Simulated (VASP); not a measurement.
# Nb2CS2 in VASP: a series of runs, part 3 of 3

VASP 6.6.1. The steps go on from the part before.

### Step 5. Work function, RPBE

Input file INCAR:

```
SYSTEM = Nb2CS2
PREC = Accurate ; ENCUT = 520
EDIFF = 1E-6 ; ISMEAR = -1
SIGMA = 0.05 ; LREAL = .FALSE.
LASPH = .TRUE. ; NELM = 80
ALGO = Normal ; ISIF = 2
LWAVE = .FALSE. ; LCHARG = .TRUE.
LDIPOL = .TRUE. ; IDIPOL = 3
DIPOL = 0.5 0.5 0.500 ; GGA = RP
LELF = .TRUE. ; LVHAR = .TRUE.
LVACPOTAV = .TRUE.
```

Input file KPOINTS:

```
regular mesh
0
G
  7 7 1
  0 0 0
```

Input file POSCAR:

```
Nb2CS2
1.0
    3.2739968944      0.0000000000      0.0000000000
   -1.6369984472      2.8353644825      0.0000000000
    0.0000000000      0.0000000000     28.7510946000
S Nb C
4 4 2
Direct
    0.0000000000      0.0000000000      0.2608596335
    0.3333333333      0.6666666667      0.4439053461
    0.6666666666      0.3333333333      0.5560946539
    0.0000000000      0.0000000000      0.7391403665
    0.3333333333      0.6666666667      0.3163638173
    0.0000000000      0.0000000000      0.3884011623
    0.0000000000      0.0000000000      0.6115988377
    0.6666666666      0.3333333333      0.6836361827
    0.6666666667      0.3333333333      0.3523824898
    0.3333333333      0.6666666667      0.6476175102
```

Potentials or basis: VASP PAW PBE potentials, release 64 (S, Nb_sv, C).

Started as:

```bash
> cat potpaw_PBE.64/S/POTCAR potpaw_PBE.64/Nb_sv/POTCAR potpaw_PBE.64/C/POTCAR > POTCAR
> mpirun -np 1 vasp_std > vasp.out
```

OUTCAR:

```text
SYSTEM = Nb2CS2
   PREC = Accurate
   ENCUT = 520
   EDIFF = 1E-6
   ISMEAR = -1
   LREAL = .FALSE.
   LASPH = .TRUE.
   NELM = 80
   ISIF = 2
   GGA = RP

 ion  position               nearest neighbor table
   1  0.000  0.000  0.261-   5 2.47   5 2.47   5 2.47
   2  0.333  0.667  0.444-   6 2.47   6 2.47   6 2.47
   3  0.667  0.333  0.556-   7 2.47   7 2.47   7 2.47
   4  0.000  0.000  0.739-   8 2.47   8 2.47   8 2.47
   5  0.333  0.667  0.316-   9 2.16   9 2.16   9 2.16   1 2.47   1 2.47   1 2.47   6 2.80   6 2.80
                             6 2.80
   6  0.000  0.000  0.388-   9 2.16   9 2.16   9 2.16   2 2.47   2 2.47   2 2.47   5 2.80   5 2.80
                             5 2.80
   7  0.000  0.000  0.612-  10 2.16  10 2.16  10 2.16   3 2.47   3 2.47   3 2.47   8 2.80   8 2.80
                             8 2.80
   8  0.667  0.333  0.684-  10 2.16  10 2.16  10 2.16   4 2.47   4 2.47   4 2.47   7 2.80   7 2.80
                             7 2.80
   9  0.667  0.333  0.352-   5 2.16   6 2.16   5 2.16   6 2.16   6 2.16   5 2.16
  10  0.333  0.667  0.648-   7 2.16   8 2.16   8 2.16   7 2.16   8 2.16   7 2.16

  LATTYP: Found a hexagonal cell.
 ALAT       =     3.2739968944
 C/A-ratio  =     8.7816499304

  Lattice vectors:

 A1 = (   3.2739968944,   0.0000000000,   0.0000000000)
 A2 = (  -1.6369984472,   2.8353644825,   0.0000000000)
 A3 = (   0.0000000000,   0.0000000000,  28.7510946000)

Analysis of symmetry for initial positions (statically):
=====================================================================
 Subroutine PRICEL returns:
 Original cell was already a primitive cell.

 Routine SETGRP: Setting up the symmetry group for a
 hexagonal supercell.

 Subroutine GETGRP returns: Found 12 space group operations
 (whereof 12 operations were pure point group operations)
 out of a pool of 24 trial point group operations.

The static configuration has the point symmetry D_3d.

Analysis of symmetry for dynamics (positions and initial velocities):
[... 144 lines left out ...]
 maximum number of plane-waves:      7244
   NGX = 13   NGY = 13   NGZ =107

 dipolmoment           0.000000      0.000000     -0.000000 electrons x Angstroem

 number of electron      83.9999999 magnetization

 dipolmoment           0.000000      0.000000      0.000000 electrons x Angstroem

 Free energy of the ion-electron system (eV)
  ---------------------------------------------------
  ext. energy  EPLUGINS =         0.00000000
  ---------------------------------------------------
  free energy    TOTEN  =       -79.06884178 eV

  energy without entropy =      -79.05629399  energy(sigma->0) =      -79.06256788

 E-fermi :   2.5673     XC(G=0):  -6.8367

 val. band max:        2.3582993780   @ k =   0.1429   0.1429   0.0000
 cond. band min:       2.6230942499   @ k =   0.2857   0.2857   0.0000
 fundamental gap:      0.2647948719
 Fermi energy:         2.5672549131

 k-point     1 :       0.0000    0.0000    0.0000
  band No.  band energies     occupation
      1     -52.7344      2.00000
      2     -52.7344      2.00000
      3     -52.5198      2.00000
      4     -52.5198      2.00000
      5     -29.2855      2.00000
      6     -29.2854      2.00000
[... 413 lines left out ...]
     49       5.6397      0.00000
     50       5.6885      0.00000

------------------------ aborting loop because EDIFF is reached ----------------------------------------

  FORCE on cell =-STRESS in cart. coord.  units (eV):
  Direction    XX          YY          ZZ          XY          YZ          ZX
  --------------------------------------------------------------------------------------
  -------------------------------------------------------------------------------------
  Total       14.3911745     14.3911745     28.2771904      0.0000000      0.0000000      0.0000000
  in kB       86.3903593     86.3903593    169.7482467      0.0000000      0.0000000      0.0000000
  external PRESSURE =     114.1763217 kB  Pullay stress =       0.0000000 kB

 VOLUME and BASIS-vectors are now :
 -----------------------------------------------------------------------------
  energy-cutoff  :      520.00
  volume of cell :      266.90
      direct lattice vectors                 reciprocal lattice vectors
     3.273996894  0.000000000  0.000000000     0.305437064  0.176344171  0.000000000
    -1.636998447  2.835364483  0.000000000     0.000000000  0.352688343  0.000000000
     0.000000000  0.000000000 28.751094600     0.000000000  0.000000000  0.034781284

 POSITION                                       TOTAL-FORCE (eV/Angst)
 -----------------------------------------------------------------------------------
      0.00000      0.00000      7.50000        -0.000000     -0.000000     -1.200947
     -0.00000      1.89024     12.76276        -0.000000      0.000000      1.015479
      1.63700      0.94512     15.98833         0.000000      0.000000     -1.015479
      0.00000      0.00000     21.25109         0.000000     -0.000000      1.200947
     -0.00000      1.89024      9.09581         0.000000     -0.000000     -3.632085
      0.00000      0.00000     11.16696         0.000000     -0.000000      3.644423
      0.00000      0.00000     17.58414        -0.000000     -0.000000     -3.644423
      1.63700      0.94512     19.65529        -0.000000      0.000000      3.632085
      1.63700      0.94512     10.13138        -0.000000     -0.000000     -0.019129
     -0.00000      1.89024     18.61971        -0.000000      0.000000      0.019129
 -----------------------------------------------------------------------------------
    total drift:                                0.000001      0.000000     -0.000000

  FREE ENERGIE OF THE ION-ELECTRON SYSTEM (eV)
  ---------------------------------------------------
  free  energy   TOTEN  =       -79.0688417773 eV

  energy  without entropy=      -79.0562939920  energy(sigma->0) =      -79.06256788

 vacuum level on the upper side and lower side of the slab         8.322         8.322
```

stdout:

```text
POSCAR found type information on POSCAR S NbC
 POSCAR found :  3 types and      10 ions
 scaLAPACK will be used
 -----------------------------------------------------------------------------
[... 23 lines left out ...]
|     Did not find any points to average over, which means that no vacuum     |
|     field-free region was found. Please increase the size of  your cell     |
|     in the dimension of the dipole correction to obtain accurate            |
|     workfunction values.                                                    |
|                                                                             |
 -----------------------------------------------------------------------------
```

Wall time 2.4 min (1 thread of AMD EPYC 9R45 (Zen 5), shared host); peak memory 0.35 GiB.

What came out:

| Property | Result |
| --- | --- |
| Free energy | -79.0688 eV |
| Largest force | 3.644 eV/Å |
| Band gap on the k mesh | none (metal or under the smearing width) |
| Work function of the upper face | 5.75 eV |
| Work function of the lower face | 5.75 eV |

Forces on the atoms (eV/Å):
```
S    0.000  0.000 -1.201
S    0.000  0.000  1.015
S    0.000  0.000 -1.015
S    0.000  0.000  1.201
Nb   0.000  0.000 -3.632
Nb   0.000  0.000  3.644
Nb   0.000  0.000 -3.644
Nb   0.000  0.000  3.632
C    0.000  0.000 -0.019
C    0.000  0.000  0.019
```

Levels at points of the mesh, in eV from the Fermi level:
| k point | band 40 | band 41 | band 42 | band 43 | band 44 | band 45 |
| --- | --- | --- | --- | --- | --- | --- |
| (0.00, 0.00, 0.00) | -1.19 | 0.10 | 0.10 | 0.12 | 0.12 | 0.71 |

Caveat: the PAW data sets were made with another functional, which shifts forces and pressure a little.

### Step 6. The runs side by side

| level | potentials or basis | gap on the mesh (eV) | largest force (eV/Å) | work function (eV) |
| --- | --- | --- | --- | --- |
| LDA | VASP PAW LDA potentials, release 64 (S, Nb_sv, C) | none | 3.31 | 6.10 |
| PBE | VASP PAW PBE potentials, release 64 (S, Nb_sv, C) | none | 3.57 | 5.85 |
| PBEsol | VASP PAW PBE potentials, release 64 (S, Nb_sv, C) | none | 3.40 | 5.88 |
| RPBE | VASP PAW PBE potentials, release 64 (S, Nb_sv, C) | none | 3.64 | 5.75 |

Alike in all rows: task work function; no spin polarisation; cell as given; k mesh 7 × 7 × 1; cutoff (eV) 520; smearing fermi-dirac 0.05 eV.

Caveats: the PAW data sets were made with another functional, which shifts forces and pressure a little (some runs).

Absolute energies hang on the potentials; compare differences alone.
